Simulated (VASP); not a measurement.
# Cr2C (P-3m1) in VASP: further runs, part 2 of 2

VASP 6.6.1.

## 3. Single point, PBEsol, collinear spin, antiferromagnetic start

File INCAR:

```
  ALGO = Normal
  EDIFF = 1E-6
  ENCUT = 600
  GGA = PS
  GGA_COMPAT = False
  ISIF = 2
  ISMEAR = 0
  ISPIN = 2
  LASPH = True
  LCHARG = False
  LMAXMIX = 4
  LORBIT = 11
  LREAL = False
  LWAVE = False
  MAGMOM = 3 -3 0
  NBANDS = 25
  NELM = 200
  PREC = Accurate
  SIGMA = 0.1
```

File KPOINTS:

```
k-points
0
Gamma
  4 4 3
```

File POSCAR:

```
Cr2C
1.0
    2.8155400000      0.0000000000      0.0000000000
   -1.4077700000      2.4383300000      0.0000000000
    0.0000000000      0.0000000000      4.2309200000
Cr C
2 1
Direct
    0.6666666667      0.3333333333      0.2467100000
    0.3333333333      0.6666666667      0.7532900000
    0.0000000000      0.0000000000      0.5000000000
```

Potentials or basis: VASP PAW PBE potentials, release 64 (Cr_pv, C).

Command:

```console
$ cat potpaw_PBE.64/Cr_pv/POTCAR potpaw_PBE.64/C/POTCAR > POTCAR
$ mpirun -np 1 vasp_std > vasp.out
```

OUTCAR:

```text
EDIFF = 1E-6
   ENCUT = 600
   GGA = PS
   ISIF = 2
   ISMEAR = 0
   ISPIN = 2
   LASPH = True
   LORBIT = 11
   LREAL = False
   NELM = 200
   PREC = Accurate

 ion  position               nearest neighbor table
   1  0.667  0.333  0.247-   3 1.95   3 1.95   3 1.95   2 2.65   2 2.65   2 2.65   2 2.69   2 2.69
                             2 2.69
   2  0.333  0.667  0.753-   3 1.95   3 1.95   3 1.95   1 2.65   1 2.65   1 2.65   1 2.69   1 2.69
                             1 2.69
   3  0.000  0.000  0.500-   1 1.95   2 1.95   1 1.95   2 1.95   1 1.95   2 1.95

  LATTYP: Found a hexagonal cell.
[... 714 lines left out ...]
  energy-cutoff  :      600.00
  volume of cell :       29.05
      direct lattice vectors                 reciprocal lattice vectors
     2.815540000  0.000000000  0.000000000     0.355171654  0.205058380  0.000000000
    -1.407770000  2.438330000  0.000000000     0.000000000  0.410116760  0.000000000
     0.000000000  0.000000000  4.230920000     0.000000000  0.000000000  0.236355214

 POSITION                                       TOTAL-FORCE (eV/Angst)
 -----------------------------------------------------------------------------------
      1.40777      0.81278      1.04381         0.000000     -0.000000      0.321306
     -0.00000      1.62555      3.18711        -0.000000      0.000000     -0.321306
      0.00000      0.00000      2.11546        -0.000000      0.000000      0.000000
 -----------------------------------------------------------------------------------
    total drift:                                0.000000      0.000000     -0.000000

  FREE ENERGIE OF THE ION-ELECTRON SYSTEM (eV)
  ---------------------------------------------------
  free  energy   TOTEN  =       -30.3688379467 eV

  energy  without entropy=      -30.3441842563  energy(sigma->0) =      -30.35651110

 total charge

# of ion       s       p       d       tot
------------------------------------------
    1        0.370   6.445   4.331  11.147
    2        0.370   6.445   4.331  11.147
    3        0.906   1.576   0.000   2.482
--------------------------------------------------
tot          1.647  14.467   8.662  24.776

 magnetization (x)

# of ion       s       p       d       tot
------------------------------------------
    1       -0.000   0.000  -0.000  -0.000
    2        0.000  -0.000   0.000   0.000
    3        0.000   0.000   0.000   0.000
--------------------------------------------------
tot          0.000   0.000   0.000   0.000
```

OSZICAR:

```text
N       E                     dE             d eps       ncg     rms          rms(c)
DAV:   1     0.308404543363E+03    0.30840E+03   -0.16790E+04   900   0.149E+03
DAV:   2    -0.211133447685E+02   -0.32952E+03   -0.31340E+03   924   0.427E+02
DAV:   3    -0.365583630459E+02   -0.15445E+02   -0.15163E+02  1090   0.102E+02
DAV:   4    -0.367828140592E+02   -0.22445E+00   -0.22345E+00  1093   0.120E+01
[... 12 lines left out ...]
DAV:  17    -0.303688187543E+02   -0.53804E-04   -0.92139E-04  1306   0.196E-01    0.187E-02
DAV:  18    -0.303688327701E+02   -0.14016E-04   -0.28562E-04  1234   0.109E-01    0.835E-03
DAV:  19    -0.303688369957E+02   -0.42256E-05   -0.11291E-04  1332   0.683E-02    0.349E-03
DAV:  20    -0.303688378472E+02   -0.85150E-06   -0.29188E-05  1132   0.337E-02    0.122E-03
DAV:  21    -0.303688379467E+02   -0.99484E-07   -0.22169E-06   462   0.103E-02
   1 F= -.30368838E+02 E0= -.30356511E+02  d E =-.246537E-01  mag=    -0.0000
```

Wall time 28 s (1 thread of Intel Xeon Platinum 8259CL at 2.50GHz (Skylake/Cascade Lake), shared host); peak memory 0.17 GiB.

What came out:

```yaml
Free_energy: -30.3688 eV
Pressure: -4.5 GPa
Largest_force: 0.321 eV/Å
Band_gap_on_the_k_mesh: zero (filled and empty bands overlap)
Net_moment: 0.00 μB per cell
Valence_electrons_inside_the_program's_atomic_spheres: Cr 11.15; C 2.48
```

Forces in eV/Å, atoms in the order of the input:
```
Cr   0.000  0.000  0.321
Cr   0.000  0.000 -0.321
C    0.000  0.000  0.000
```

Caveat: the k points lie up to 0.64 Å⁻¹ apart; the starting moments collapsed, and a magnetic state may lie lower; the PAW data sets were made with another functional, which shifts forces and pressure a little.

## 4. Single point, PBEsol, collinear spin, antiferromagnetic start

File INCAR:

```
PREC = Accurate ; ENCUT = 600
EDIFF = 1E-6 ; ISMEAR = 0
SIGMA = 0.1 ; LREAL = F
LASPH = T ; NELM = 200
ALGO = Normal ; ISIF = 2
LWAVE = F ; LCHARG = F
ISPIN = 2 ; MAGMOM = 3 -3 0
LORBIT = 11 ; LMAXMIX = 4
GGA = PS ; NBANDS = 25
GGA_COMPAT = F
```

File KPOINTS:

```
regular mesh
0
Gamma
  6 6 3
```

POSCAR is that of step 3.

Command:

```console
$ cat potpaw_PBE.64/Cr_pv/POTCAR potpaw_PBE.64/C/POTCAR > POTCAR
$ mpirun -np 1 vasp_std > vasp.out
```

It took 35 s on 1 thread of Intel Xeon Platinum 8259CL at 2.50GHz (Skylake/Cascade Lake), shared host; peak memory 0.18 GiB.

Results (log left out):

* Free energy: -30.4233 eV
* Pressure: -4.8 GPa
* Largest force: 0.097 eV/Å
* Band gap on the k mesh: zero (filled and empty bands overlap)
* Net moment: 0.00 μB per cell
* Valence electrons inside the program's atomic spheres: Cr 11.15; C 2.48

Forces in eV/Å, atoms in the order of the input:
```
Cr   0.000  0.000  0.097
Cr   0.000  0.000 -0.097
C    0.000  0.000  0.000
```

Stress tensor (GPa, compression positive):
```
-5.21  0.00  0.00
 0.00 -5.21  0.00
 0.00  0.00 -4.01
```

Levels at points of the mesh, in eV from the Fermi level:
Spin up:
| k point | band 11 | band 12 | band 13 | band 14 | band 15 | band 16 | band 17 | band 18 |
| --- | --- | --- | --- | --- | --- | --- | --- | --- |
| (0.00, 0.00, 0.00) | -2.39 | -0.89 | -0.89 | -0.82 | -0.79 | -0.79 | 0.38 | 0.38 |
| (0.50, 0.00, 0.00) | -3.78 | -2.44 | -1.03 | 0.67 | 1.04 | 1.40 | 1.89 | 1.94 |
Spin down:
| k point | band 11 | band 12 | band 13 | band 14 | band 15 | band 16 | band 17 | band 18 |
| --- | --- | --- | --- | --- | --- | --- | --- | --- |
| (0.00, 0.00, 0.00) | -2.39 | -0.89 | -0.89 | -0.82 | -0.79 | -0.79 | 0.38 | 0.38 |
| (0.50, 0.00, 0.00) | -3.78 | -2.44 | -1.03 | 0.67 | 1.04 | 1.40 | 1.89 | 1.94 |

Caveat: the k points lie up to 0.50 Å⁻¹ apart; the starting moments collapsed, and a magnetic state may lie lower; the PAW data sets were made with another functional, which shifts forces and pressure a little.

## 5. Single point, PBEsol, collinear spin, antiferromagnetic start

File INCAR:

```
ALGO = Normal
EDIFF = 1E-6
ENCUT = 600
GGA = PS
GGA_COMPAT = F
ISIF = 2
ISMEAR = 0
ISPIN = 2
LASPH = T
LCHARG = F
LMAXMIX = 4
LORBIT = 11
LREAL = F
LWAVE = F
MAGMOM = 3 -3 0
NBANDS = 25
NELM = 200
PREC = Accurate
SIGMA = 0.1
```

File KPOINTS:

```
k-points
0
Gamma
  7 7 4
```

POSCAR is that of step 4.

Command:

```console
$ cat potpaw_PBE.64/Cr_pv/POTCAR potpaw_PBE.64/C/POTCAR > POTCAR
$ mpirun -np 1 vasp_std > vasp.out
```

It took 55 s on 1 thread of Intel Xeon Platinum 8259CL at 2.50GHz (Skylake/Cascade Lake), shared host; peak memory 0.19 GiB.

It converged, with:

```yaml
Free_energy: -30.4536 eV
Pressure: -5.2 GPa
Largest_force: 0.075 eV/Å
Band_gap_on_the_k_mesh: zero (filled and empty bands overlap)
Net_moment: 0.00 μB per cell
Valence_electrons_inside_the_program's_atomic_spheres: Cr 11.15; C 2.48
```

Forces in eV/Å, atoms in the order of the input:
```
Cr   0.000  0.000  0.075
Cr   0.000  0.000 -0.075
C    0.000  0.000  0.000
```

Stress tensor (GPa, compression positive):
```
-5.13  0.00  0.00
 0.00 -5.13  0.00
 0.00  0.00 -5.22
```

Levels at points of the mesh, in eV from the Fermi level:
Spin up:
```
           k point  band 12  band 13  band 14  band 15  band 16  band 17
(0.00, 0.00, 0.00)    -0.94    -0.94    -0.89    -0.85    -0.85     0.32
(0.00, 0.00, 0.50)    -1.61    -1.54    -1.54     0.29     0.29     0.67
```
Spin down:
```tsv
k point	band 12	band 13	band 14	band 15	band 16	band 17
(0.00, 0.00, 0.00)	-0.94	-0.94	-0.89	-0.85	-0.85	0.32
(0.00, 0.00, 0.50)	-1.61	-1.54	-1.54	0.29	0.29	0.67
```

Caveat: the k points lie up to 0.37 Å⁻¹ apart; the starting moments collapsed, and a magnetic state may lie lower; the PAW data sets were made with another functional, which shifts forces and pressure a little.

## 6. Single point, PBEsol, collinear spin, antiferromagnetic start

File INCAR:

```
SYSTEM = Cr2C
ALGO     = Normal         ! electronic algorithm
EDIFF    = 1E-6           ! SCF threshold, eV
ENCUT    = 600            ! plane-wave cutoff, eV
GGA      = PS             ! functional
GGA_COMPAT= .FALSE.      
ISIF     = 2              ! what is computed and relaxed
ISMEAR   = 0              ! smearing method
ISPIN    = 2              ! spin polarisation
LASPH    = .TRUE.         ! aspherical terms in the spheres
LCHARG   = .FALSE.        ! write CHGCAR
LMAXMIX  = 4              ! l up to which the mixer works
LORBIT   = 11             ! projections on sites
LREAL    = .FALSE.        ! projectors in reciprocal space
LWAVE    = .FALSE.        ! write WAVECAR
MAGMOM   = 3 -3 0         ! initial moments
NBANDS   = 25             ! bands
NELM     = 200            ! most SCF steps
PREC     = Accurate       ! precision mode
SIGMA    = 0.1            ! smearing width, eV
```

File KPOINTS:

```
k-points
0
G
  9 9 5
  0 0 0
```

POSCAR is that of step 5.

Potentials or basis: VASP PAW PBE potentials, release 64 (Cr_pv, C).

Command:

```console
$ cat potpaw_PBE.64/Cr_pv/POTCAR potpaw_PBE.64/C/POTCAR > POTCAR
$ mpirun -np 1 vasp_std > vasp.out
```

Run time: 79 s. Hardware: 1 thread of Intel Xeon Platinum 8259CL at 2.50GHz (Skylake/Cascade Lake), shared host; peak memory 0.21 GiB.

The run converged. Its results:

* Free energy: -30.4637 eV
* Pressure: -5.3 GPa
* Largest force: 0.228 eV/Å
* Band gap on the k mesh: zero (filled and empty bands overlap)
* Net moment: 0.00 μB per cell
* Valence electrons inside the program's atomic spheres: Cr 11.14; C 2.48

Forces on the atoms (eV/Å):
```
Cr   0.000  0.000  0.228
Cr   0.000  0.000 -0.228
C    0.000  0.000  0.000
```

Stress tensor (GPa, compression positive):
```
-5.53  0.00  0.00
 0.00 -5.53  0.00
 0.00  0.00 -4.79
```

Levels at points of the mesh, in eV from the Fermi level:
Spin up:
| k point | band 10 | band 11 | band 12 | band 13 | band 14 | band 15 | band 16 | band 17 | band 18 | band 19 |
| --- | --- | --- | --- | --- | --- | --- | --- | --- | --- | --- |
| (0.00, 0.00, 0.00) | -3.93 | -2.37 | -0.87 | -0.87 | -0.81 | -0.77 | -0.77 | 0.40 | 0.40 | 2.50 |
Spin down:
```csv
k point,band 11,band 12,band 13,band 14,band 15,band 16,band 17,band 18
"(0.00, 0.00, 0.00)",-2.37,-0.87,-0.87,-0.81,-0.77,-0.77,0.40,0.40
```

Caveat: the starting moments collapsed, and a magnetic state may lie lower; the PAW data sets were made with another functional, which shifts forces and pressure a little.

## 7. Single point, PBEsol, collinear spin, antiferromagnetic start

File INCAR:

```
SYSTEM = Cr2C
ALGO = Normal
EDIFF = 1E-6
ENCUT = 600
GGA = PS
GGA_COMPAT = .False.
ISIF = 2
ISMEAR = 0
ISPIN = 2
LASPH = .True.
LCHARG = .False.
LMAXMIX = 4
LORBIT = 11
LREAL = .False.
LWAVE = .False.
MAGMOM = 3 -3 0
NBANDS = 25
NELM = 200
PREC = Accurate
SIGMA = 0.1
```

File KPOINTS:

```
k-points
0
Gamma
  11 11 7
  0 0 0
```

POSCAR is that of step 6.

Potentials or basis: VASP PAW PBE potentials, release 64 (Cr_pv, C).

Command:

```console
$ cat potpaw_PBE.64/Cr_pv/POTCAR potpaw_PBE.64/C/POTCAR > POTCAR
$ mpirun -np 1 vasp_std > vasp.out
```

OUTCAR:

```text
SYSTEM = Cr2C
   EDIFF = 1E-6
   ENCUT = 600
   GGA = PS
   ISIF = 2
   ISMEAR = 0
   ISPIN = 2
   LASPH = .True.
   LORBIT = 11
   LREAL = .False.
   NELM = 200
   PREC = Accurate

 ion  position               nearest neighbor table
   1  0.667  0.333  0.247-   3 1.95   3 1.95   3 1.95   2 2.65   2 2.65   2 2.65   2 2.69   2 2.69
                             2 2.69
   2  0.333  0.667  0.753-   3 1.95   3 1.95   3 1.95   1 2.65   1 2.65   1 2.65   1 2.69   1 2.69
                             1 2.69
   3  0.000  0.000  0.500-   1 1.95   2 1.95   1 1.95   2 1.95   1 1.95   2 1.95

  LATTYP: Found a hexagonal cell.
 ALAT       =     2.8155400000
 C/A-ratio  =     1.5027028563

  Lattice vectors:

 A1 = (   2.8155400000,   0.0000000000,   0.0000000000)
 A2 = (  -1.4077700000,   2.4383300000,   0.0000000000)
 A3 = (   0.0000000000,   0.0000000000,   4.2309200000)

Analysis of symmetry for initial positions (statically):
=====================================================================
 Subroutine PRICEL returns:
 Original cell was already a primitive cell.

 Routine SETGRP: Setting up the symmetry group for a
 hexagonal supercell.

 Subroutine GETGRP returns: Found 12 space group operations
 (whereof 12 operations were pure point group operations)
 out of a pool of 24 trial point group operations.

The static configuration has the point symmetry D_3d.

Analysis of symmetry for dynamics (positions and initial velocities):
=====================================================================
 Subroutine PRICEL returns:
 Original cell was already a primitive cell.

 Routine SETGRP: Setting up the symmetry group for a
 hexagonal supercell.

 Subroutine GETGRP returns: Found 12 space group operations
 (whereof 12 operations were pure point group operations)
 out of a pool of 24 trial point group operations.

The dynamic configuration has the point symmetry D_3d.

[... 160 lines left out ...]
  ---------------------------------------------------
  free energy    TOTEN  =       -30.46006381 eV

  energy without entropy =      -30.44943310  energy(sigma->0) =      -30.45474846

 E-fermi :  10.5809     XC(G=0): -13.6710

 val. band max:       10.5783939816   @ k =   0.0000   0.2727   0.1429
 cond. band min:      10.5906066656   @ k =  -0.0909   0.2727   0.4286
 fundamental gap:      0.0122126840
 Fermi energy:        10.5808555335

 spin component 1

 k-point     1 :       0.0000    0.0000    0.0000
  band No.  band energies     occupation
      1     -33.0257      1.00000
      2     -32.6307      1.00000
      3     -32.6307      1.00000
      4     -32.5400      1.00000
      5     -32.5400      1.00000
      6     -32.4393      1.00000
[... 661 lines left out ...]
     24      20.4853      0.00000
     25      23.5655      0.00000

 [... further k-points ...]

 spin component 2

 k-point     1 :       0.0000    0.0000    0.0000
  band No.  band energies     occupation
      1     -33.0257      1.00000
      2     -32.6307      1.00000
      3     -32.6307      1.00000
      4     -32.5400      1.00000
      5     -32.5400      1.00000
      6     -32.4393      1.00000
[... 661 lines left out ...]
     24      20.4853      0.00000
     25      23.5655      0.00000

 [... further k-points ...]

------------------------ aborting loop because EDIFF is reached ----------------------------------------

  FORCE on cell =-STRESS in cart. coord.  units (eV):
  Direction    XX          YY          ZZ          XY          YZ          ZX
  --------------------------------------------------------------------------------------
  -------------------------------------------------------------------------------------
  Total       -0.9656022     -0.9656028     -0.9319651      0.0000000      0.0000000     -0.0000000
  in kB      -53.2622875    -53.2623239    -51.4068811      0.0000000      0.0000000     -0.0000000
  external PRESSURE =     -52.6438308 kB  Pullay stress =       0.0000000 kB

 VOLUME and BASIS-vectors are now :
 -----------------------------------------------------------------------------
  energy-cutoff  :      600.00
  volume of cell :       29.05
      direct lattice vectors                 reciprocal lattice vectors
     2.815540000  0.000000000  0.000000000     0.355171654  0.205058380  0.000000000
    -1.407770000  2.438330000  0.000000000     0.000000000  0.410116760  0.000000000
     0.000000000  0.000000000  4.230920000     0.000000000  0.000000000  0.236355214

 POSITION                                       TOTAL-FORCE (eV/Angst)
 -----------------------------------------------------------------------------------
      1.40777      0.81278      1.04381         0.000000     -0.000000      0.174633
     -0.00000      1.62555      3.18711        -0.000000      0.000000     -0.174633
      0.00000      0.00000      2.11546         0.000000      0.000000      0.000000
 -----------------------------------------------------------------------------------
    total drift:                                0.000000      0.000000     -0.000000

  FREE ENERGIE OF THE ION-ELECTRON SYSTEM (eV)
  ---------------------------------------------------
  free  energy   TOTEN  =       -30.4600638077 eV

  energy  without entropy=      -30.4494331047  energy(sigma->0) =      -30.45474846

 total charge

# of ion       s       p       d       tot
------------------------------------------
    1        0.371   6.446   4.328  11.145
    2        0.371   6.446   4.328  11.145
    3        0.905   1.579   0.000   2.484
--------------------------------------------------
tot          1.646  14.472   8.656  24.774

 magnetization (x)

# of ion       s       p       d       tot
------------------------------------------
    1        0.000   0.000   0.000   0.000
    2       -0.000  -0.000  -0.000  -0.000
    3        0.000   0.000   0.000   0.000
--------------------------------------------------
tot          0.000   0.000   0.000   0.000
```

OSZICAR:

```text
N       E                     dE             d eps       ncg     rms          rms(c)
DAV:   1     0.308101459445E+03    0.30810E+03   -0.16999E+04  9440   0.151E+03
DAV:   2    -0.213712291612E+02   -0.32947E+03   -0.31271E+03  9538   0.428E+02
DAV:   3    -0.366428239035E+02   -0.15272E+02   -0.14991E+02 11297   0.102E+02
DAV:   4    -0.368660448438E+02   -0.22322E+00   -0.22230E+00 11469   0.120E+01
DAV:   5    -0.368703205311E+02   -0.42757E-02   -0.42663E-02 11052   0.168E+00    0.348E+01
DAV:   6    -0.309574871737E+02    0.59128E+01   -0.37574E+01 13019   0.664E+01    0.114E+01
DAV:   7    -0.304323727738E+02    0.52511E+00   -0.68552E+00 10714   0.279E+01    0.515E+00
DAV:   8    -0.304473125762E+02   -0.14940E-01   -0.54991E-01 10317   0.471E+00    0.231E+00
DAV:   9    -0.304514140035E+02   -0.41014E-02   -0.15828E-01 10944   0.293E+00    0.833E-01
DAV:  10    -0.304539267469E+02   -0.25127E-02   -0.21273E-02  9815   0.119E+00    0.412E-01
DAV:  11    -0.304582255775E+02   -0.42988E-02   -0.28791E-02 11774   0.102E+00    0.300E-01
DAV:  12    -0.304591696126E+02   -0.94404E-03   -0.41711E-03 11480   0.451E-01    0.193E-01
DAV:  13    -0.304599193926E+02   -0.74978E-03   -0.89012E-03 12325   0.689E-01    0.911E-02
DAV:  14    -0.304600138133E+02   -0.94421E-04   -0.62903E-04  9899   0.181E-01    0.453E-02
DAV:  15    -0.304600541675E+02   -0.40354E-04   -0.33346E-04 12853   0.144E-01    0.221E-02
DAV:  16    -0.304600621714E+02   -0.80040E-05   -0.13218E-04 13874   0.870E-02    0.797E-03
DAV:  17    -0.304600635379E+02   -0.13665E-05   -0.14871E-05  9621   0.270E-02    0.329E-03
DAV:  18    -0.304600638077E+02   -0.26978E-06   -0.23690E-06  4779   0.109E-02
   1 F= -.30460064E+02 E0= -.30454748E+02  d E =-.106307E-01  mag=    -0.0000
```

It took 2.5 min on 1 thread of Intel Xeon Platinum 8259CL at 2.50GHz (Skylake/Cascade Lake), shared host; peak memory 0.26 GiB.

Results:

| Quantity | Value |
| --- | --- |
| Free energy | -30.4601 eV |
| Pressure | -5.3 GPa |
| Largest force | 0.175 eV/Å |
| Band gap on the k mesh | zero (filled and empty bands overlap) |
| Net moment | 0.00 μB per cell |
| Valence electrons inside the program's atomic spheres | Cr 11.14; C 2.48 |

Forces in eV/Å, atoms in the order of the input:
```
Cr   0.000  0.000  0.175
Cr   0.000  0.000 -0.175
C    0.000  0.000  0.000
```

Caveat: the starting moments collapsed, and a magnetic state may lie lower; the PAW data sets were made with another functional, which shifts forces and pressure a little.
